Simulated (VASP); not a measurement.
# SnAs (Fm-3m) in VASP: further runs, part 2 of 2

VASP 6.6.1.

## (3) Single point, PBE

The input, run.py:

```python
from ase.calculators.vasp import Vasp
from ase.dft.bandgap import bandgap
from ase.io import read

atoms = read('SnAs.cif', primitive_cell=True, subtrans_included=False)
calc = Vasp(
    directory='calc',
    xc='pbe',
    pp='PBE',
    setups='materialsproject',
    prec='Accurate',
    encut=520,
    ediff=1e-06,
    ismear=0,
    sigma=0.05,
    lreal=False,
    lasph=True,
    nelm=100,
    algo='Normal',
    isif=2,
    lwave=False,
    lcharg=False,
    kpts=[8, 8, 8],
    gamma=True,
    nbands=16,
)
atoms.calc = calc

print('energy (eV):', atoms.get_potential_energy())
print('free energy (eV):', atoms.get_potential_energy(force_consistent=True))
print('forces (eV/A):')
print(atoms.get_forces())
print('stress (eV/A^3, Voigt):', atoms.get_stress())
print('Fermi level (eV):', calc.get_fermi_level())
gap, top, bottom = bandgap(calc)
print('band gap (eV):', gap, 'from (spin, k, band)', top, 'to', bottom)
```

The input, SnAs.cif:

```cif
data_SnAs
_cell_length_a 5.68100000
_cell_length_b 5.68100000
_cell_length_c 5.68100000
_cell_angle_alpha 90.00000000
_cell_angle_beta 90.00000000
_cell_angle_gamma 90.00000000
_space_group_name_H-M_alt 'Fm-3m'
_space_group_name_Hall '-F 4 2 3'
_space_group_IT_number 225
loop_
_space_group_symop_operation_xyz
'x,y,z'
'-x,-y,-z'
'-y,x,z'
'y,-x,-z'
'-x,-y,z'
'x,y,-z'
'y,-x,z'
'-y,x,-z'
'x,-y,-z'
'-x,y,z'
'-y,-x,-z'
'y,x,z'
'-x,y,-z'
'x,-y,z'
'y,x,-z'
'-y,-x,z'
'z,x,y'
'-z,-x,-y'
'z,-y,x'
'-z,y,-x'
'z,-x,-y'
'-z,x,y'
'z,y,-x'
'-z,-y,x'
'-z,x,-y'
'z,-x,y'
'-z,-y,-x'
'z,y,x'
'-z,-x,y'
'z,x,-y'
'-z,y,x'
'z,-y,-x'
'y,z,x'
'-y,-z,-x'
'x,z,-y'
'-x,-z,y'
'-y,z,-x'
'y,-z,x'
'-x,z,y'
'x,-z,-y'
'-y,-z,x'
'y,z,-x'
'-x,-z,-y'
'x,z,y'
'y,-z,-x'
'-y,z,x'
'x,-z,y'
'-x,z,-y'
'x,y+1/2,z+1/2'
'-x,-y+1/2,-z+1/2'
'-y,x+1/2,z+1/2'
[... 62 lines left out ...]
'-z+1/2,-x,-y+1/2'
'z+1/2,-y,x+1/2'
'-z+1/2,y,-x+1/2'
'z+1/2,-x,-y+1/2'
'-z+1/2,x,y+1/2'
'z+1/2,y,-x+1/2'
'-z+1/2,-y,x+1/2'
'-z+1/2,x,-y+1/2'
'z+1/2,-x,y+1/2'
'-z+1/2,-y,-x+1/2'
'z+1/2,y,x+1/2'
'-z+1/2,-x,y+1/2'
'z+1/2,x,-y+1/2'
'-z+1/2,y,x+1/2'
'z+1/2,-y,-x+1/2'
'y+1/2,z,x+1/2'
'-y+1/2,-z,-x+1/2'
'x+1/2,z,-y+1/2'
'-x+1/2,-z,y+1/2'
'-y+1/2,z,-x+1/2'
'y+1/2,-z,x+1/2'
'-x+1/2,z,y+1/2'
'x+1/2,-z,-y+1/2'
'-y+1/2,-z,x+1/2'
'y+1/2,z,-x+1/2'
'-x+1/2,-z,-y+1/2'
'x+1/2,z,y+1/2'
'y+1/2,-z,-x+1/2'
'-y+1/2,z,x+1/2'
'x+1/2,-z,y+1/2'
'-x+1/2,z,-y+1/2'
'x+1/2,y+1/2,z'
'-x+1/2,-y+1/2,-z'
'-y+1/2,x+1/2,z'
'y+1/2,-x+1/2,-z'
'-x+1/2,-y+1/2,z'
'x+1/2,y+1/2,-z'
'y+1/2,-x+1/2,z'
'-y+1/2,x+1/2,-z'
'x+1/2,-y+1/2,-z'
'-x+1/2,y+1/2,z'
'-y+1/2,-x+1/2,-z'
'y+1/2,x+1/2,z'
'-x+1/2,y+1/2,-z'
'x+1/2,-y+1/2,z'
'y+1/2,x+1/2,-z'
'-y+1/2,-x+1/2,z'
'z+1/2,x+1/2,y'
'-z+1/2,-x+1/2,-y'
'z+1/2,-y+1/2,x'
'-z+1/2,y+1/2,-x'
'z+1/2,-x+1/2,-y'
'-z+1/2,x+1/2,y'
'z+1/2,y+1/2,-x'
'-z+1/2,-y+1/2,x'
'-z+1/2,x+1/2,-y'
'z+1/2,-x+1/2,y'
'-z+1/2,-y+1/2,-x'
'z+1/2,y+1/2,x'
'-z+1/2,-x+1/2,y'
'z+1/2,x+1/2,-y'
'-z+1/2,y+1/2,x'
'z+1/2,-y+1/2,-x'
'y+1/2,z+1/2,x'
'-y+1/2,-z+1/2,-x'
'x+1/2,z+1/2,-y'
'-x+1/2,-z+1/2,y'
'-y+1/2,z+1/2,-x'
'y+1/2,-z+1/2,x'
'-x+1/2,z+1/2,y'
'x+1/2,-z+1/2,-y'
'-y+1/2,-z+1/2,x'
'y+1/2,z+1/2,-x'
'-x+1/2,-z+1/2,-y'
'x+1/2,z+1/2,y'
'y+1/2,-z+1/2,-x'
'-y+1/2,z+1/2,x'
'x+1/2,-z+1/2,y'
'-x+1/2,z+1/2,-y'
loop_
_atom_site_label
_atom_site_type_symbol
_atom_site_symmetry_multiplicity
_atom_site_Wyckoff_symbol
_atom_site_fract_x
_atom_site_fract_y
_atom_site_fract_z
_atom_site_occupancy
Sn1 Sn 4 a 0.0000000000 0.0000000000 0.0000000000 1
As1 As 4 b 0.5000000000 0.0000000000 0.0000000000 1
```

Potentials or basis: VASP PAW PBE potentials, release 64 (Sn_d, As).

Started as:

```
python run.py
```

It took 16 s on 1 thread of Intel Xeon Platinum 8559C (Emerald Rapids), shared host; peak memory 0.17 GiB.

The run converged. Its results:

| Property | Result |
| --- | --- |
| Free energy | -8.5565 eV |
| Pressure | 4.9 GPa |
| Band gap on the k mesh | none (metal or under the smearing width) |

Levels at points of the mesh, in eV from the Fermi level:
```csv
k point,band 7,band 8,band 9,band 10,band 11,band 12
"(0.00, 0.00, 0.00)",-2.41,-1.05,-1.05,-1.05,5.67,5.67
"(0.50, 0.00, 0.00)",-8.53,-0.57,-0.57,0.99,1.44,1.44
"(0.50, 0.50, 0.00)",-5.90,-5.44,-3.32,-3.32,2.76,7.79
```

## (4) Relaxation of cell and atoms, AM05

The input, run.py:

```python
from ase.calculators.vasp import Vasp
from ase.filters import UnitCellFilter
from ase.io import read
from ase.optimize import BFGS

atoms = read('SnAs.cif', primitive_cell=True, subtrans_included=False)
calc = Vasp(
    directory='calc',
    xc='am05',
    pp='PBE',
    setups='recommended',
    prec='Accurate',
    encut=600,
    ediff=1e-07,
    ismear=-5,
    sigma=0.05,
    lreal=False,
    lasph=True,
    nelm=80,
    algo='Normal',
    isif=2,
    lwave=False,
    lcharg=False,
    kpts=[8, 8, 8],
    gamma=True,
)
atoms.calc = calc
opt = BFGS(UnitCellFilter(atoms), trajectory='relax.traj')
converged = opt.run(fmax=0.005, steps=40)
print('converged:', converged)

print('energy (eV):', atoms.get_potential_energy())
print('free energy (eV):', atoms.get_potential_energy(force_consistent=True))
print('forces (eV/A):')
print(atoms.get_forces())
print('stress (eV/A^3, Voigt):', atoms.get_stress())
print('Fermi level (eV):', calc.get_fermi_level())
print('cell (A, degrees):', atoms.cell.cellpar())
print('volume (A^3):', atoms.get_volume())
print('scaled positions:')
print(atoms.get_scaled_positions())
```

SnAs.cif is that of step 3.

Potentials or basis: VASP PAW PBE potentials, release 64 (Sn_d, As).

Started as:

```
python run.py
```

Output:

```text
Step     Time          Energy          fmax
BFGS:    0 --:--:--       -8.962803        0.179777
BFGS:    1 --:--:--       -8.963980        0.137763
BFGS:    2 --:--:--       -8.965636        0.004154
converged: True
energy (eV): -8.96563556
free energy (eV): -8.96563556
forces (eV/A):
[[ 0.  0. -0.]
 [-0.  0.  0.]]
stress (eV/A^3, Voigt): [-0.00017928 -0.00017928 -0.00017928  0.         -0.          0.        ]
Fermi level (eV): 7.02641863
cell (A, degrees): [ 4.0391464  4.0391464  4.0391464 60.        60.        60.       ]
volume (A^3): 46.596552485649916
scaled positions:
[[0.  0.  0. ]
 [0.5 0.5 0.5]]
```

OUTCAR:

```text
ENCUT = 600.000000
   EDIFF = 1.00e-07
   GGA = AM
   PREC = Accurate
   ISIF = 2
   ISMEAR = -5
   NELM = 80
   LASPH = .TRUE.
   LREAL = .FALSE.

 ion  position               nearest neighbor table
   1  0.000  0.000  0.000-   2 2.86   2 2.86   2 2.86   2 2.86   2 2.86   2 2.86
   2  0.500  0.500  0.500-   1 2.86   1 2.86   1 2.86   1 2.86   1 2.86   1 2.86

  LATTYP: Found a face centered cubic cell.
 ALAT       =     5.7122156195

  Lattice vectors:

 A1 = (   0.0000000000,   2.8561078098,   2.8561078098)
 A2 = (   2.8561078098,   0.0000000000,   2.8561078098)
 A3 = (   2.8561078098,   2.8561078098,   0.0000000000)

Analysis of symmetry for initial positions (statically):
=====================================================================
 Subroutine PRICEL returns:
 Original cell was already a primitive cell.

 Routine SETGRP: Setting up the symmetry group for a
 face centered cubic supercell.

 Subroutine GETGRP returns: Found 48 space group operations
 (whereof 48 operations were pure point group operations)
 out of a pool of 48 trial point group operations.

The static configuration has the point symmetry O_h .

Analysis of symmetry for dynamics (positions and initial velocities):
=====================================================================
[... 171 lines left out ...]
      2     -14.4826      2.00000
      3     -14.4750      2.00000
      4     -14.4750      2.00000
      5     -14.4750      2.00000
      6      -6.1904      2.00000
      7       4.4150      2.00000
      8       5.9455      2.00000
      9       5.9455      2.00000
     10       5.9455      2.67953
     11      12.5347      0.00000
     12      12.5347      0.00000
     13      12.5347      0.00000
[... 354 lines left out ...]
  band No.  band energies     occupation
      1     -14.5073      2.00000
      2     -14.4893      2.00000
      3     -14.4668      2.00000
      4     -14.4589      2.00000
      5     -14.4487      2.00000
      6      -3.7283      2.00000
      7      -0.9955      2.00000
      8       3.6376      2.00000
      9       4.1763      2.00000
     10       7.7148      0.05909
     11       8.6191      0.00000
     12      11.7427      0.00000
     13      13.0215      0.00000

 [... further k-points ...]
[... 5 lines left out ...]
  --------------------------------------------------------------------------------------
  -------------------------------------------------------------------------------------
  Total        0.0083537      0.0083537      0.0083537     -0.0000000     -0.0000000      0.0000000
  in kB        0.2872329      0.2872329      0.2872329     -0.0000000     -0.0000000      0.0000000
  external PRESSURE =       0.2872329 kB  Pullay stress =       0.0000000 kB

 VOLUME and BASIS-vectors are now :
 -----------------------------------------------------------------------------
  energy-cutoff  :      600.00
  volume of cell :       46.60
      direct lattice vectors                 reciprocal lattice vectors
     0.000000000  2.856107810  2.856107810    -0.175063420  0.175063420  0.175063420
     2.856107810  0.000000000  2.856107810     0.175063420 -0.175063420  0.175063420
     2.856107810  2.856107810  0.000000000     0.175063420  0.175063420 -0.175063420

 POSITION                                       TOTAL-FORCE (eV/Angst)
 -----------------------------------------------------------------------------------
      0.00000      0.00000      0.00000         0.000000      0.000000     -0.000000
      2.85611      2.85611      2.85611        -0.000000      0.000000      0.000000
 -----------------------------------------------------------------------------------
    total drift:                                0.000000     -0.000000     -0.000000

  FREE ENERGIE OF THE ION-ELECTRON SYSTEM (eV)
  ---------------------------------------------------
  free  energy   TOTEN  =        -8.9656355586 eV

  energy  without entropy=       -8.9656355586  energy(sigma->0) =       -8.96563556
```

INCAR:

```text
ENCUT = 600.000000
SIGMA = 0.050000
EDIFF = 1.00e-07
ALGO = Normal
GGA = AM
PREC = Accurate
ISIF = 2
ISMEAR = -5
NELM = 80
LASPH = .TRUE.
LCHARG = .FALSE.
LWAVE = .FALSE.
LREAL = .FALSE.
```

Wall time 50 s (1 thread of Intel Xeon Platinum 8559C (Emerald Rapids), shared host); peak memory 0.18 GiB.

What came out:

```
Free energy                            : -8.9656 eV
Relaxed volume                         : 23.30 Å³/atom
Relaxed cell                           : a = 4.039 Å, b = 4.039 Å, c = 4.039 Å, α = 60.00°, β = 60.00°, γ = 60.00°
Space group after relaxing (to 0.05 Å) : Fm-3m (No. 225)
Energy gained by relaxing              : 1.4 meV/atom
Ionic steps                            : 3
Pressure after relaxing                : 0.0 GPa
Band gap on the k mesh                 : none (metal or under the smearing width)
```

The path:
| step | energy change (eV) | largest force (eV/Å) | pressure (GPa) | volume (Å³) |
| --- | --- | --- | --- | --- |
| 1 | 0.0000 | 0.0000 | 1.26 | 45.84 |
| 2 | -0.0012 | 0.0000 | 0.96 | 46.01 |
| 3 | -0.0028 | 0.0000 | 0.03 | 46.60 |

Final structure:
```
CELL_PARAMETERS angstrom
0.00000 2.85611 2.85611
2.85611 0.00000 2.85611
2.85611 2.85611 0.00000
ATOMIC_POSITIONS crystal
Sn 0.00000 0.00000 0.00000
As 0.50000 0.50000 0.50000
```

Caveat: the PAW data sets were made with another functional, which shifts forces and pressure a little; tetrahedron occupations give inexact forces and stress in metals.

## (5) The reference run

An earlier run on the cell as given: functional PBE; potentials or basis VASP PAW PBE potentials, release 64 (Sn_d, As); cutoff 520 eV; k mesh 8 × 8 × 8; occupations fermi-dirac, width 0.05 eV; no spin polarisation.

* Pressure: 4.9 GPa
* Band gap on the k mesh: none (metal or under the smearing width)

## (6) The runs side by side

```csv
task,level,cell,cutoff (eV),smearing,optimiser,gap on the mesh (eV),pressure (GPa)
single point,PBE,as given,520,gaussian 0.05 eV,-,none,4.9
relaxation of cell and atoms,AM05,relaxed,600,tetrahedron,BFGS,none,0.0
single point,PBE,as given,520,fermi-dirac 0.05 eV,-,none,4.9
```

Alike in all rows: potentials or basis VASP PAW PBE potentials, release 64 (Sn_d, As); no spin polarisation; k mesh 8 × 8 × 8.

Caveats: the PAW data sets were made with another functional, which shifts forces and pressure a little (some runs); tetrahedron occupations give inexact forces and stress in metals (some runs).

Absolute energies hang on the potentials; compare differences alone.
